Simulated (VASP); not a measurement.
# AlTlO2 (Fd-3m) in VASP: single point with PBEsol

Aim: the single point of AlTlO2 with PBEsol.

Everything below comes from runs of VASP 6.6.1. Logs are shortened: lines on timing, memory, paths and dates and some standing lists are left out, and cuts for length are marked.

### 1 The cell of the first run

Symmetry: Fd-3m, No. 227, cubic system. Conventional cell: a = 8.085 Å, b = 8.085 Å, c = 8.085 Å, α = 90.00°, β = 90.00°, γ = 90.00°. Within 2.3 Å of Al (site symmetry -43m) lie 4 O at 1.75 Å. Within 4.4 Å of Tl (site symmetry -43m) lie 12 O at 3.35 Å and 10 Al at 3.50 to 4.04 Å and 4 Tl at 3.50 Å. O (site symmetry -3m) has 2 Al at 1.75 Å within 2.3 Å.

### 2 Single point, PBEsol

Contents of INCAR:

```
SYSTEM = AlTlO2
PREC = Accurate ; ENCUT = 600
EDIFF = 1E-6 ; ISMEAR = 0
SIGMA = 0.01 ; LREAL = .False.
LASPH = .True. ; NELM = 120
ALGO = Normal ; ISIF = 2
LWAVE = .False. ; LCHARG = .False.
GGA = PS ; NBANDS = 38
GGA_COMPAT = .False.
```

Contents of KPOINTS:

```
regular mesh
0
Gamma
  5 5 5
  0 0 0
```

Contents of POSCAR:

```
AlTlO2
1.0
    0.0000000000      4.0427200000      4.0427200000
    4.0427200000      0.0000000000      4.0427200000
    4.0427200000      4.0427200000      0.0000000000
Al Tl O
2 2 4
Direct
    0.2500000000      0.2500000000      0.2500000000
    0.0000000000      0.0000000000      0.0000000000
    0.7500000000      0.7500000000      0.7500000000
    0.5000000000      0.5000000000      0.5000000000
    0.1250000000      0.1250000000      0.1250000000
    0.6250000000      0.1250000000      0.1250000000
    0.1250000000      0.6250000000      0.1250000000
    0.1250000000      0.1250000000      0.6250000000
```

Potentials or basis: VASP PAW PBE potentials, release 64 (Al, Tl_d, O).

Launch:

```bash
cat potpaw_PBE.64/Al/POTCAR potpaw_PBE.64/Tl_d/POTCAR potpaw_PBE.64/O/POTCAR > POTCAR
mpirun -np 1 vasp_std > vasp.out
```

OUTCAR:

```text
SYSTEM = AlTlO2
   PREC = Accurate
   ENCUT = 600
   EDIFF = 1E-6
   ISMEAR = 0
   LREAL = .False.
   LASPH = .True.
   NELM = 120
   ISIF = 2
   GGA = PS

 ion  position               nearest neighbor table
   1  0.250  0.250  0.250-   5 1.75   6 1.75   7 1.75   8 1.75   4 3.50   4 3.50   4 3.50   4 3.50

   2  0.000  0.000  0.000-   5 1.75   6 1.75   7 1.75   8 1.75   3 3.50   3 3.50   3 3.50   3 3.50

   3  0.750  0.750  0.750-   2 3.50   4 3.50   4 3.50   4 3.50   4 3.50   2 3.50   2 3.50   2 3.50

   4  0.500  0.500  0.500-   1 3.50   3 3.50   1 3.50   1 3.50   1 3.50   3 3.50   3 3.50   3 3.50

   5  0.125  0.125  0.125-   1 1.75   2 1.75
   6  0.625  0.125  0.125-   1 1.75   2 1.75
   7  0.125  0.625  0.125-   1 1.75   2 1.75
   8  0.125  0.125  0.625-   1 1.75   2 1.75

  LATTYP: Found a face centered cubic cell.
 ALAT       =     8.0854400000

  Lattice vectors:

 A1 = (   0.0000000000,   4.0427200000,   4.0427200000)
 A2 = (   4.0427200000,   0.0000000000,   4.0427200000)
 A3 = (   4.0427200000,   4.0427200000,   0.0000000000)

Analysis of symmetry for initial positions (statically):
=====================================================================
 Subroutine PRICEL returns:
 Original cell was already a primitive cell.

 Routine SETGRP: Setting up the symmetry group for a
 face centered cubic supercell.

 Subroutine GETGRP returns: Found 48 space group operations
 (whereof 24 operations were pure point group operations)
 out of a pool of 48 trial point group operations.

The static configuration has the point symmetry T_d .
 The point group associated with its full space group is O_h .

Analysis of symmetry for dynamics (positions and initial velocities):
=====================================================================
 Subroutine PRICEL returns:
 Original cell was already a primitive cell.

 Routine SETGRP: Setting up the symmetry group for a
 face centered cubic supercell.

 Subroutine GETGRP returns: Found 48 space group operations
 (whereof 24 operations were pure point group operations)
 out of a pool of 48 trial point group operations.

The dynamic configuration has the point symmetry T_d .
 The point group associated with its full space group is O_h .

 Subroutine INISYM returns: Found 48 space group operations
[... 88 lines left out ...]
   ISPIN  =      1    spin polarized calculation?
   LNONCOLLINEAR =      F non collinear calculations
   LSORBIT =      F    spin-orbit coupling
   LASPH  =      T    aspherical Exc in radial PAW
   ENCUT  =  600.0 eV  44.10 Ry    6.64 a.u.  11.42 11.42 11.42*2*pi/ulx,y,z
   NELM   =    120;   NELMIN=  2; NELMDL= -5     # of ELM steps
   EDIFF  = 0.1E-05   stopping-criterion for ELM
   LREAL  =      F    real-space projection
[... 7 lines left out ...]
   TEBEG  =    0.0;   TEEND  =   0.0 temperature during run
   PSTRESS=    0.0 pullay stress
   NELECT =      56.0000    total number of electrons
   NUPDOWN=      -1.0000    fix difference up-down
   EMIN   =  10.00;   EMAX   =-10.00  energy-range for DOS
   EFERMI =   0.00;   METHOD = LEGACY
   ISMEAR =     0;   SIGMA  =   0.01  broadening in eV -4-tet -1-fermi 0-gaus
   EFERMI_NEDOS =   21; number of points for ismear=-14 and -15
   IALGO  =     38    algorithm
   IMIX   =      4    mixing-type and parameters
     AMIX     =   0.40;   BMIX     =  1.00
     AMIX_MAG =   1.60;   BMIX_MAG =  1.00
  volume/ion in A,a.u.               =      16.52       111.47
  Fermi-wavevector in a.u.,A,eV,Ry     =   1.229666  2.323732 20.573078  1.512079
  Thomas-Fermi vector in A             =   2.364544
   LORBIT       =      0    0 simple, 1 ext, 2 COOP (PROOUT), +10 PAW based schemes
   GGA     = PS    functional components
   LHFCALC =     F    Hartree Fock is set to
   AEXX    =    0.0000 exact exchange contribution
   IVDW    =     0    specifies the selected vdW correction
   LEPSILON=     F    determine dielectric tensor
   LRPA    =     F    only Hartree local field effects (RPA)
 non-spin polarized calculation
 Gauss-broadening in eV      SIGMA  =   0.01
  energy-cutoff  :      600.00
  volume of cell :      132.15
 maximum number of plane-waves:      4477
 NGX is ok and might be reduce to    48
   NGX = 23   NGY = 23   NGZ = 23

 number of electron      55.9999995 magnetization

 Free energy of the ion-electron system (eV)
  ---------------------------------------------------
  ext. energy  EPLUGINS =         0.00000000
  ---------------------------------------------------
  free energy    TOTEN  =       -50.75560316 eV

  energy without entropy =      -50.75560316  energy(sigma->0) =      -50.75560316

 E-fermi :   3.2811     XC(G=0):  -9.9526

 val. band max:        3.1476446094   @ k =   0.4000   0.0000   0.0000
 cond. band min:       5.3260284111   @ k =  -0.4000   0.2000   0.0000
 fundamental gap:      2.1783838017
 Fermi energy:         3.2811322791

 k-point     1 :       0.0000    0.0000    0.0000
  band No.  band energies     occupation
      1     -14.0307      2.00000
      2     -12.8862      2.00000
      3     -12.8862      2.00000
      4     -12.8862      2.00000
      5      -7.2430      2.00000
      6      -7.2430      2.00000
[... 399 lines left out ...]
     37      14.0100      0.00000
     38      14.2414      0.00000

------------------------ aborting loop because EDIFF is reached ----------------------------------------

  FORCE on cell =-STRESS in cart. coord.  units (eV):
  Direction    XX          YY          ZZ          XY          YZ          ZX
  --------------------------------------------------------------------------------------
  -------------------------------------------------------------------------------------
  Total       -2.5998995     -2.5998995     -2.5998995     -0.0000000      0.0000000      0.0000000
  in kB      -31.5221740    -31.5221740    -31.5221740     -0.0000000      0.0000000      0.0000000
  external PRESSURE =     -31.5221740 kB  Pullay stress =       0.0000000 kB

 VOLUME and BASIS-vectors are now :
 -----------------------------------------------------------------------------
  energy-cutoff  :      600.00
  volume of cell :      132.15
      direct lattice vectors                 reciprocal lattice vectors
     0.000000000  4.042720000  4.042720000    -0.123679107  0.123679107  0.123679107
     4.042720000  0.000000000  4.042720000     0.123679107 -0.123679107  0.123679107
     4.042720000  4.042720000  0.000000000     0.123679107  0.123679107 -0.123679107

 POSITION                                       TOTAL-FORCE (eV/Angst)
 -----------------------------------------------------------------------------------
      2.02136      2.02136      2.02136         0.000000      0.000000      0.000000
      0.00000      0.00000      0.00000        -0.000000      0.000000     -0.000000
      6.06408      6.06408      6.06408         0.000000      0.000000      0.000000
      4.04272      4.04272      4.04272        -0.000000     -0.000000     -0.000000
      1.01068      1.01068      1.01068        -0.000000     -0.000000     -0.000000
      1.01068      3.03204      3.03204        -0.000000     -0.000000     -0.000000
      3.03204      1.01068      3.03204        -0.000000     -0.000000     -0.000000
      3.03204      3.03204      1.01068        -0.000000     -0.000000     -0.000000
 -----------------------------------------------------------------------------------
    total drift:                                0.000000      0.000000      0.000000

  FREE ENERGIE OF THE ION-ELECTRON SYSTEM (eV)
  ---------------------------------------------------
  free  energy   TOTEN  =       -50.7556031645 eV

  energy  without entropy=      -50.7556031645  energy(sigma->0) =      -50.75560316
```

OSZICAR:

```text
N       E                     dE             d eps       ncg     rms          rms(c)
DAV:   1     0.360824197967E+03    0.36082E+03   -0.31012E+04   760   0.152E+03
DAV:   2    -0.368371136411E+02   -0.39766E+03   -0.38451E+03   888   0.341E+02
DAV:   3    -0.611378007786E+02   -0.24301E+02   -0.24194E+02   880   0.787E+01
DAV:   4    -0.613851268499E+02   -0.24733E+00   -0.24719E+00   838   0.885E+00
DAV:   5    -0.613882497688E+02   -0.31229E-02   -0.31227E-02   886   0.100E+00    0.168E+01
DAV:   6    -0.512764642400E+02    0.10112E+02   -0.34731E+01   860   0.353E+01    0.641E+00
DAV:   7    -0.510561331043E+02    0.22033E+00   -0.29738E+00   844   0.815E+00    0.390E+00
DAV:   8    -0.507781020094E+02    0.27803E+00   -0.97761E-01   832   0.507E+00    0.113E+00
DAV:   9    -0.507559820610E+02    0.22120E-01   -0.20281E-01   876   0.192E+00    0.389E-01
DAV:  10    -0.507566363917E+02   -0.65433E-03   -0.27287E-02   908   0.810E-01    0.180E-01
DAV:  11    -0.507556891386E+02    0.94725E-03   -0.26169E-03   970   0.272E-01    0.881E-02
DAV:  12    -0.507556040469E+02    0.85092E-04   -0.10033E-03   828   0.137E-01    0.223E-02
DAV:  13    -0.507556031808E+02    0.86609E-06   -0.53983E-05   850   0.304E-02    0.845E-03
DAV:  14    -0.507556031645E+02    0.16349E-07   -0.42292E-06   874   0.111E-02
   1 F= -.50755603E+02 E0= -.50755603E+02  d E =-.148202E-80
```

Wall time 48 s (1 thread of Intel Xeon 8481C, shared host); peak memory 0.34 GiB.

Results:

| Item | Value |
| --- | --- |
| Free energy | -50.7556 eV |
| Pressure | -3.2 GPa |
| Band gap on the k mesh | 2.18 eV (least direct gap 2.34 eV) |

Levels at points of the mesh, in eV from the valence-band top:
```
           k point  band 25  band 26  band 27  band 28  band 29  band 30  band 31  band 32
(0.00, 0.00, 0.00)    -1.46    -0.01    -0.01    -0.01     2.54     2.54     2.54     6.35
```

Caveat: the cell stands under tension; the PAW data sets were made with another functional, which shifts forces and pressure a little; spin-orbit coupling is left out, which moves the levels of the heavy elements; an odd mesh through Γ misses points on the zone boundary, where band edges can lie.
